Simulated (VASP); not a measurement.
## A VASP 6.6.1 single-point calculation on LiBH$_{4}$

INCAR

```
NSW = 0
ISIF = 2
PREC = Accurate
SIGMA = 0.005
ENCUT = 520
LCHARG = .FALSE.
NELM = 85
NBANDS = 14
LASPH = .TRUE.
IBRION = -1
LREAL = .FALSE.
LWAVE = .FALSE.
ISMEAR = -5
GGA = PE
EDIFF = 1E-7
```

KPOINTS

```
KPOINTS created by Atomic Simulation Environment
0
Gamma
8 8 8
0 0 0
```

POSCAR

```
Li B  H
 1.0000000000000000
    -0.0083879917000000    2.8433870066000000    2.8433870066000000
     2.8433870066000000   -0.0083879917000000    2.8433870066000000
     2.8349990149000002    2.8349990149000002    0.0000000000000000
 Li  B   H
   1   1   4
Cartesian
  0.0000000000000001  0.0000000000000001  0.1701883258951148
  2.8349990148999997  2.8349990148999997  2.8074841472853294
  2.1344972656821755  2.1344972656821755  2.1120689786802411
  2.1371111674195777  3.5328868623804213  3.5075623009451973
  3.5355007641178244  3.5355007641178244  2.1120689786802411
  3.5328868623804213  2.1371111674195777  3.5075623009451968
```

The recommended PBE PAW datasets give the neutral cell 10 valence electrons.

Command

```
mpirun -np 1 vasp_std
```

OSZICAR

```
N       E                     dE             d eps       ncg     rms          rms(c)
DAV:   1     0.742070319842E+01    0.74207E+01   -0.37784E+03  2660   0.630E+02
DAV:   2    -0.243996544984E+02   -0.31820E+02   -0.30572E+02  3428   0.124E+02
DAV:   3    -0.263252919121E+02   -0.19256E+01   -0.19194E+01  4224   0.249E+01
DAV:   4    -0.263577124123E+02   -0.32421E-01   -0.32419E-01  3134   0.313E+00
DAV:   5    -0.263582441918E+02   -0.53178E-03   -0.53178E-03  4106   0.332E-01    0.772E+00
DAV:   6    -0.242556098038E+02    0.21026E+01   -0.25932E+00  3152   0.673E+00    0.399E+00
DAV:   7    -0.237897829442E+02    0.46583E+00   -0.10846E+00  3626   0.440E+00    0.126E+00
DAV:   8    -0.237715308360E+02    0.18252E-01   -0.81190E-02  3526   0.170E+00    0.207E-01
DAV:   9    -0.237759064260E+02   -0.43756E-02   -0.10221E-02  3818   0.569E-01    0.140E-01
DAV:  10    -0.237759062136E+02    0.21238E-06   -0.11503E-03  3332   0.158E-01    0.237E-02
DAV:  11    -0.237759716687E+02   -0.65455E-04   -0.11249E-04  3362   0.632E-02    0.134E-02
DAV:  12    -0.237759728501E+02   -0.11813E-05   -0.96993E-06  3400   0.186E-02    0.405E-03
DAV:  13    -0.237759735484E+02   -0.69832E-06   -0.21928E-06  3338   0.815E-03    0.146E-03
DAV:  14    -0.237759738621E+02   -0.31365E-06   -0.17939E-07  3386   0.275E-03    0.200E-04
DAV:  15    -0.237759738459E+02    0.16153E-07   -0.24196E-09  2382   0.325E-04
   1 F= -.23775974E+02 E0= -.23775974E+02  d E =0.000000E+00
```

Standard output (part)

```
POSCAR found type information on POSCAR LiB H
 POSCAR found :  3 types and       6 ions
 LDA part: xc-table for (Slater+PW92), standard interpolation
 POSCAR, INCAR and KPOINTS ok, starting setup
 WAVECAR not read
 entering main loop
```

From OUTCAR

```
k-points           NKPTS =     95   k-points in BZ     NKDIM =     95   number of bands    NBANDS=     14

   NELECT =      10.0000    total number of electrons

   dimension x,y,z NGX =    30 NGY =   30 NGZ =   30
   dimension x,y,z NGXF=    60 NGYF=   60 NGZF=   60

  energy-cutoff  :      520.00
  volume of cell :       45.98
      direct lattice vectors                 reciprocal lattice vectors
    -0.008387992  2.843387007  2.843387007    -0.175329400  0.175329400  0.175846622
     2.843387007 -0.008387992  2.843387007     0.175329400 -0.175329400  0.175846622
     2.834999015  2.834999015  0.000000000     0.176366904  0.176366904 -0.175846622

 k-points in reciprocal lattice and weights: KPOINTS created by Atomic Simulation Env
   0.00000000  0.00000000  0.00000000       0.002
   0.12500000  0.00000000  0.00000000       0.008
   0.25000000  0.00000000  0.00000000       0.008
   0.37500000  0.00000000  0.00000000       0.008
   0.50000000  0.00000000  0.00000000       0.004
   0.12500000  0.12500000  0.00000000       0.004
   0.25000000  0.12500000  0.00000000       0.008
   0.37500000  0.12500000  0.00000000       0.008
   ...

 E-fermi :  -2.1068

 k-point     1 :       0.0000    0.0000    0.0000
  band No.  band energies     occupation
      1     -46.3825      2.00000
      2      -9.9167      2.00000
      3      -2.1541      2.00000
      4      -2.1421      2.00000
      5      -2.1406      2.00000
      6       5.3612      0.00000
      7       6.5978      0.00000
      8       6.9303      0.00000
      9       7.1671      0.00000
     10       8.9552      0.00000
     11      10.2051      0.00000
     12      10.6613      0.00000
     13      11.1277      0.00000
     14      12.4505      0.00000

 k-point     2 :       0.1250    0.0000    0.0000
  band No.  band energies     occupation
      1     -46.3825      2.00000
      2      -9.7866      2.00000
      3      -2.6069      2.00000
      4      -2.1938      2.00000
      5      -2.1917      2.00000
      6       5.5146      0.00000
      7       6.4862      0.00000
      8       6.7247      0.00000
      9       7.1185      0.00000
     10       9.6345      0.00000
     11      10.0359      0.00000
     12      10.3331      0.00000
     13      11.0809      0.00000
     14      13.8517      0.00000

 k-point     3 :       0.2500    0.0000    0.0000
  band No.  band energies     occupation
      1     -46.3823      2.00000
      2      -9.4230      2.00000
      3      -3.6503      2.00000
      4      -2.3084      2.00000
      5      -2.2945      2.00000
      6       4.8859      0.00000
      7       6.8022      0.00000
      8       6.9366      0.00000
      9       7.2582      0.00000
     10       9.7578      0.00000
     11      10.1517      0.00000
     12      10.3854      0.00000
     13      13.3753      0.00000
     14      15.9982      0.00000

 k-point     4 :       0.3750    0.0000    0.0000
  band No.  band energies     occupation
      1     -46.3821      2.00000
      2      -8.9448      2.00000
      3      -4.6987      2.00000
      4      -2.4168      2.00000
      5      -2.3887      2.00000
      6       4.3072      0.00000
      7       6.5786      0.00000
      8       6.5983      0.00000
      9       8.4439      0.00000
     10      10.2967      0.00000
     11      11.1443      0.00000
     12      11.3138      0.00000
     13      14.5691      0.00000
     14      16.0173      0.00000

 ...

  Total        0.3537827      0.3537827      0.4595386     -0.0308323      0.0000000      0.0000000
  in kB       12.3285792     12.3285792     16.0139497     -1.0744406      0.0000000      0.0000000
  external PRESSURE =      13.5570360 kB  Pullay stress =       0.0000000 kB

 POSITION                                       TOTAL-FORCE (eV/Angst)
 -----------------------------------------------------------------------------------
      2.83500      2.83500      0.17019        -0.000000     -0.000000      0.022854
      2.83500      2.83500      2.80748         0.000000      0.000000     -0.010627
      2.13450      2.13450      2.11207        -0.082723     -0.082723     -0.083430
      2.13711      3.53289      3.50756        -0.080417      0.080417      0.077316
      3.53550      3.53550      2.11207         0.082723      0.082723     -0.083430
      3.53289      2.13711      3.50756         0.080417     -0.080417      0.077316
 -----------------------------------------------------------------------------------
    total drift:                               -0.000003     -0.000003     -0.000279

  FREE ENERGIE OF THE ION-ELECTRON SYSTEM (eV)
  ---------------------------------------------------
  free  energy   TOTEN  =       -23.7759738459 eV

  energy  without entropy=      -23.7759738459  energy(sigma->0) =      -23.77597385
```

It converged. Results: gap between bands v and c on the k mesh 6.25 eV; least direct gap on the k mesh 6.54 eV; pressure 1.4 GPa; largest force 0.14 eV/Å. Band v is the last that the valence electrons fill when counted band by band, and c is the next.

On sound settings PBE gives a gap of 6.25 eV on its mesh and a pressure of 1.4 GPa for the intended cell.

The run took about 70 s on one core of a shared host (Intel Xeon Platinum 8488C) and held 0.2 GiB at most.
